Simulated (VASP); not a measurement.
# GaIr (Cmmm) in VASP: single point with PBEsol

Aim: the single point of GaIr with PBEsol.

All numbers are computed with VASP 6.6.1; they aren't measurements. Logs are shortened: lines on timing, memory, paths and dates and some standing lists are left out, and cuts for length are marked.

## (1) The cell of the first run

The structure is orthorhombic, space group Cmmm (No. 65). Conventional cell: a = 4.238 Å, b = 4.259 Å, c = 3.004 Å, α = 90.00°, β = 90.00°, γ = 90.00°. Ga (site symmetry mmm) has 8 Ir at 2.60 to 2.61 Å and 6 Ga at 3.00 Å within 3.4 Å. Ir (site symmetry mmm) has 8 Ga at 2.60 to 2.61 Å and 6 Ir at 3.00 Å within 3.4 Å.

## (2) Single point, PBEsol (strain +0.0050 x Voigt [0, 0, 0, 1, 0, 0])

The input, INCAR:

```
SYSTEM = GaIr
PREC = Accurate ; ENCUT = 500
EDIFF = 1E-6 ; ISMEAR = 0
SIGMA = 0.15 ; LREAL = .False.
LASPH = .True. ; NELM = 120
ALGO = Normal ; ISIF = 2
LWAVE = .False. ; LCHARG = .False.
GGA = PS ; NBANDS = 18
GGA_COMPAT = .False.
```

The input, KPOINTS:

```
regular mesh
0
Gamma
  16 16 16
  0 0 0
```

The input, POSCAR:

```
GaIr
1.0
    3.0040000000      0.0000000000      0.0000000000
    0.0000000000      3.0040000000      0.0075100000
    0.0000000000      0.0075100000      3.0040000000
Ga Ir
1 1
Direct
    0.0000000000      0.0000000000      0.0000000000
    0.5000000000      0.5000000000      0.5000000000
```

Potentials or basis: VASP PAW PBE potentials, release 64 (Ga_d, Ir).

Started as:

```bash
$ cat potpaw_PBE.64/Ga_d/POTCAR potpaw_PBE.64/Ir/POTCAR > POTCAR
$ mpirun -np 1 vasp_std > vasp.out
```

OUTCAR:

```text
SYSTEM = GaIr
   PREC = Accurate
   ENCUT = 500
   EDIFF = 1E-6
   ISMEAR = 0
   LREAL = .False.
   LASPH = .True.
   NELM = 120
   ISIF = 2
   GGA = PS

 ion  position               nearest neighbor table
   1  0.000  0.000  0.000-   2 2.60   2 2.60   2 2.60   2 2.60   2 2.61   2 2.61   2 2.61   2 2.61

   2  0.500  0.500  0.500-   1 2.60   1 2.60   1 2.60   1 2.60   1 2.61   1 2.61   1 2.61   1 2.61

  LATTYP: Found a base centered orthorhombic cell.
 ALAT       =     4.2376767975
 B/A-ratio  =     1.0050125313
 C/A-ratio  =     0.7088789786

  Lattice vectors:

 A1 = (   0.0000000000,  -0.0075100000,  -3.0040000000)
 A2 = (   0.0000000000,   3.0040000000,   0.0075100000)
 A3 = (   3.0040000000,   0.0000000000,   0.0000000000)

Analysis of symmetry for initial positions (statically):
=====================================================================
 Subroutine PRICEL returns:
 Original cell was already a primitive cell.

 Routine SETGRP: Setting up the symmetry group for a
 base centered orthorhombic supercell.

 Subroutine GETGRP returns: Found  8 space group operations
 (whereof  8 operations were pure point group operations)
 out of a pool of  8 trial point group operations.

The static configuration has the point symmetry D_2h.

Analysis of symmetry for dynamics (positions and initial velocities):
=====================================================================
 Subroutine PRICEL returns:
 Original cell was already a primitive cell.

 Routine SETGRP: Setting up the symmetry group for a
 base centered orthorhombic supercell.

 Subroutine GETGRP returns: Found  8 space group operations
 (whereof  8 operations were pure point group operations)
 out of a pool of  8 trial point group operations.

The dynamic configuration has the point symmetry D_2h.

 Subroutine INISYM returns: Found  8 space group operations
 (whereof  8 operations are pure point group operations),
 and found     1 'primitive' translations

----------------------------------------------------------------------------------------

                                     Primitive cell

  volume of cell :      27.1080

  direct lattice vectors                    reciprocal lattice vectors
     3.004000000  0.000000000  0.000000000     0.332889481  0.000000000  0.000000000
     0.000000000  3.004000000  0.007510000     0.000000000  0.332891561 -0.000832229
     0.000000000  0.007510000  3.004000000     0.000000000 -0.000832229  0.332891561

  length of vectors
     3.004000000  3.004009387  3.004009387     0.332889481  0.332892602  0.332892602

  position of ions in fractional coordinates (direct lattice)
     0.000000000  0.000000000  0.000000000
     0.500000000  0.500000000  0.500000000

  ion indices of the primitive-cell ions
   primitive index   ion index
                 1           1
                 2           2

----------------------------------------------------------------------------------------

 KPOINTS: regular mesh

Automatic generation of k-mesh.
 Grid dimensions read from file:
 generate k-points for:   16   16   16

 Generating k-lattice:

  Cartesian coordinates                     Fractional coordinates (reciprocal lattice)
     0.020805593  0.000000000  0.000000000     0.062500000  0.000000000  0.000000000
     0.000000000  0.020805723 -0.000052014     0.000000000  0.062500000  0.000000000
     0.000000000 -0.000052014  0.020805723     0.000000000  0.000000000  0.062500000

  Length of vectors
     0.020805593  0.020805788  0.020805788

  Shift w.r.t. Gamma in fractional coordinates (k-lattice)
     0.000000000  0.000000000  0.000000000

 Subroutine IBZKPT returns following result:
 ===========================================

 Found    657 irreducible k-points:

 Following reciprocal coordinates:
            Coordinates               Weight
  0.000000  0.000000  0.000000      1.000000
  0.062500  0.000000  0.000000      2.000000
  0.125000  0.000000  0.000000      2.000000
  0.187500  0.000000  0.000000      2.000000
  0.250000  0.000000  0.000000      2.000000
  0.312500  0.000000  0.000000      2.000000
[... 16 lines left out ...]
  0.250000  0.125000  0.000000      8.000000
  0.312500  0.125000  0.000000      8.000000
 [... further k-points ...]
   k-points           NKPTS =    657   k-points in BZ     NKDIM =    657   number of bands    NBANDS=     18
   number of dos      NEDOS =    301   number of ions     NIONS =      2
   total plane-waves  NPLWV =  13824
   dimension x,y,z NGX =    24 NGY =   24 NGZ =   24
   dimension x,y,z NGXF=    48 NGYF=   48 NGZF=   48
   ions per type =               1   1
   NGX,Y,Z   is equivalent  to a cutoff of  13.28, 13.28, 13.28 a.u.
   NGXF,Y,Z  is equivalent  to a cutoff of  26.56, 26.56, 26.56 a.u.
 SYSTEM =  GaIr
   PREC   = accura    normal or accurate (medium, high low for compatibility)
   ISTART =      0    job   : 0-new  1-cont  2-samecut
   ICHARG =      2    charge: 1-file 2-atom 10-const
   ISPIN  =      1    spin polarized calculation?
   LNONCOLLINEAR =      F non collinear calculations
   LSORBIT =      F    spin-orbit coupling
   LASPH  =      T    aspherical Exc in radial PAW
   ENCUT  =  500.0 eV  36.75 Ry    6.06 a.u.   5.48  5.48  5.48*2*pi/ulx,y,z
   NELM   =    120;   NELMIN=  2; NELMDL= -5     # of ELM steps
   EDIFF  = 0.1E-05   stopping-criterion for ELM
   LREAL  =      F    real-space projection
   EDIFFG = 0.1E-04   stopping-criterion for IOM
   NSW    =      0    number of steps for IOM
   IBRION =     -1    ionic relax: 0-MD 1-quasi-New 2-CG
   NFREE  =      0    steps in history (QN), initial steepest desc. (CG)
   ISIF   =      2    stress and relaxation
   ISYM   =      2    0-nonsym 1-usesym 2-fastsym
   POTIM  = 0.5000    time-step for ionic-motion
   TEBEG  =    0.0;   TEEND  =   0.0 temperature during run
   PSTRESS=    0.0 pullay stress
   NELECT =      22.0000    total number of electrons
   NUPDOWN=      -1.0000    fix difference up-down
   EMIN   =  10.00;   EMAX   =-10.00  energy-range for DOS
   EFERMI =   0.00;   METHOD = LEGACY
   ISMEAR =     0;   SIGMA  =   0.15  broadening in eV -4-tet -1-fermi 0-gaus
   EFERMI_NEDOS =   21; number of points for ismear=-14 and -15
   IALGO  =     38    algorithm
   IMIX   =      4    mixing-type and parameters
     AMIX     =   0.40;   BMIX     =  1.00
     AMIX_MAG =   1.60;   BMIX_MAG =  1.00
  volume/ion in A,a.u.               =      13.55        91.47
  Fermi-wavevector in a.u.,A,eV,Ry     =   1.527039  2.885685 31.726706  2.331847
  Thomas-Fermi vector in A             =   2.634990
   LORBIT       =      0    0 simple, 1 ext, 2 COOP (PROOUT), +10 PAW based schemes
   GGA     = PS    functional components
   LHFCALC =     F    Hartree Fock is set to
   AEXX    =    0.0000 exact exchange contribution
   IVDW    =     0    specifies the selected vdW correction
   LEPSILON=     F    determine dielectric tensor
   LRPA    =     F    only Hartree local field effects (RPA)
 non-spin polarized calculation
 Gauss-broadening in eV      SIGMA  =   0.15
  energy-cutoff  :      500.00
  volume of cell :       27.11
 maximum number of plane-waves:       715
 NGX is ok and might be reduce to    24
   NGX = 11   NGY = 11   NGZ = 11

 number of electron      22.0000007 magnetization

 Free energy of the ion-electron system (eV)
  ---------------------------------------------------
  ext. energy  EPLUGINS =         0.00000000
  ---------------------------------------------------
  free energy    TOTEN  =       -13.98539074 eV

  energy without entropy =      -13.97797051  energy(sigma->0) =      -13.98168063

 E-fermi :  10.0699     XC(G=0): -13.6565

 val. band max:       10.0655291392   @ k =   0.4375  -0.3750   0.3750
 cond. band min:      10.1042846703   @ k =   0.5000   0.3750   0.2500
 fundamental gap:      0.0387555311
 Fermi energy:        10.0699090309

 k-point     1 :       0.0000    0.0000    0.0000
  band No.  band energies     occupation
      1      -5.5721      2.00000
      2      -5.5721      2.00000
      3      -5.3042      2.00000
      4      -5.3024      2.00000
      5      -5.3006      2.00000
      6      -3.0606      2.00000
[... 10 lines left out ...]
     17      22.6662      0.00000
     18      28.2199      0.00000

 k-point     2 :       0.0625    0.0000    0.0000
  band No.  band energies     occupation
      1      -5.5693      2.00000
      2      -5.5623      2.00000
      3      -5.3061      2.00000
      4      -5.3027      2.00000
      5      -5.3012      2.00000
      6      -2.9814      2.00000
[... 10 lines left out ...]
     17      22.9382      0.00000
     18      28.2951      0.00000

 k-point     3 :       0.1250    0.0000    0.0000
  band No.  band energies     occupation
      1      -5.5615      2.00000
      2      -5.5346      2.00000
      3      -5.3116      2.00000
      4      -5.3084      2.00000
      5      -5.2975      2.00000
      6      -2.7454      2.00000
[... 10 lines left out ...]
     17      23.8785      0.00000
     18      28.2935      0.00000

 k-point     4 :       0.1875    0.0000    0.0000
  band No.  band energies     occupation
      1      -5.5496      2.00000
      2      -5.4936      2.00000
      3      -5.3197      2.00000
      4      -5.3170      2.00000
      5      -5.2921      2.00000
      6      -2.3580      2.00000
[... 375 lines left out ...]
      4      -5.3270      2.00000
      5      -5.2948      2.00000
      6      -2.0491      2.00000
[... 10 lines left out ...]
     17      25.0594      0.00000
     18      26.4584      0.00000

 k-point    23 :       0.2500    0.1250    0.0000
  band No.  band energies     occupation
      1      -5.5131      2.00000
      2      -5.4262      2.00000
      3      -5.3536      2.00000
      4      -5.3371      2.00000
      5      -5.2936      2.00000
      6      -1.5279      2.00000
[... 10 lines left out ...]
     17      24.8192      0.00000
     18      26.9314      0.00000

 k-point    24 :       0.3125    0.1250    0.0000
  band No.  band energies     occupation
      1      -5.5007      2.00000
      2      -5.3799      2.00000
      3      -5.3685      2.00000
      4      -5.3469      2.00000
      5      -5.2925      2.00000
      6      -0.8818      2.00000
[... 10 lines left out ...]
     17      23.3146      0.00000
     18      25.5248      0.00000

 [... further k-points ...]

------------------------ aborting loop because EDIFF is reached ----------------------------------------

  FORCE on cell =-STRESS in cart. coord.  units (eV):
  Direction    XX          YY          ZZ          XY          YZ          ZX
  --------------------------------------------------------------------------------------
  -------------------------------------------------------------------------------------
  Total        0.7789524      0.7791147      0.7791147      0.0000000     -0.0662528      0.0000000
  in kB       46.0388485     46.0484408     46.0484408      0.0000000     -3.9157749      0.0000000
  external PRESSURE =      46.0452434 kB  Pullay stress =       0.0000000 kB

 VOLUME and BASIS-vectors are now :
 -----------------------------------------------------------------------------
  energy-cutoff  :      500.00
  volume of cell :       27.11
      direct lattice vectors                 reciprocal lattice vectors
     3.004000000  0.000000000  0.000000000     0.332889481  0.000000000  0.000000000
     0.000000000  3.004000000  0.007510000     0.000000000  0.332891561 -0.000832229
     0.000000000  0.007510000  3.004000000     0.000000000 -0.000832229  0.332891561

 POSITION                                       TOTAL-FORCE (eV/Angst)
 -----------------------------------------------------------------------------------
      0.00000      0.00000      0.00000         0.000000      0.000000      0.000000
      1.50200      1.50575      1.50575         0.000000     -0.000000      0.000000
 -----------------------------------------------------------------------------------
    total drift:                                0.000000      0.000000     -0.000000

  FREE ENERGIE OF THE ION-ELECTRON SYSTEM (eV)
  ---------------------------------------------------
  free  energy   TOTEN  =       -13.9853907428 eV

  energy  without entropy=      -13.9779705074  energy(sigma->0) =      -13.98168063
```

Wall time 2.4 min (1 thread of Intel Xeon (Emerald Rapids), shared host); peak memory 0.41 GiB.

Results:

- Free energy: -13.9854 eV
- Pressure: 4.6 GPa
- Band gap on the k mesh: zero (bands 11 and 12 overlap by 0.75 eV)

Stress tensor (GPa, compression positive):
```
 4.60  0.00  0.00
 0.00  4.60 -0.39
 0.00 -0.39  4.60
```

Levels at points of the mesh, in eV from the Fermi level:
```
           k point  band 9  band 10  band 11  band 12  band 13  band 14
(0.00, 0.00, 0.00)   -1.53    -1.52    -1.51     3.76     3.77     3.78
(0.50, 0.00, 0.00)   -3.78    -3.73    -1.47     0.21     8.69    10.96
(0.00, 0.50, 0.00)   -3.75    -3.75    -1.47     0.21     8.69    11.01
(0.50, 0.50, 0.00)   -3.58    -2.72    -2.72    -0.22     2.85     3.55
(0.00, 0.50, 0.50)   -3.55    -2.72    -2.72    -0.23     2.85     3.55
(0.50, 0.50, 0.50)   -1.72    -0.12    -0.12     3.38     3.42     3.46
```

Caveat: the cell differs from its parent crystal (strain +0.0050 x Voigt [0, 0, 0, 1, 0, 0]); the cell stands under pressure; the PAW data sets were made with another functional, which shifts forces and pressure a little; spin-orbit coupling is left out, which moves the levels of the heavy elements.

The gap in the log of VASP goes by the Fermi energy; the results here count the filled bands.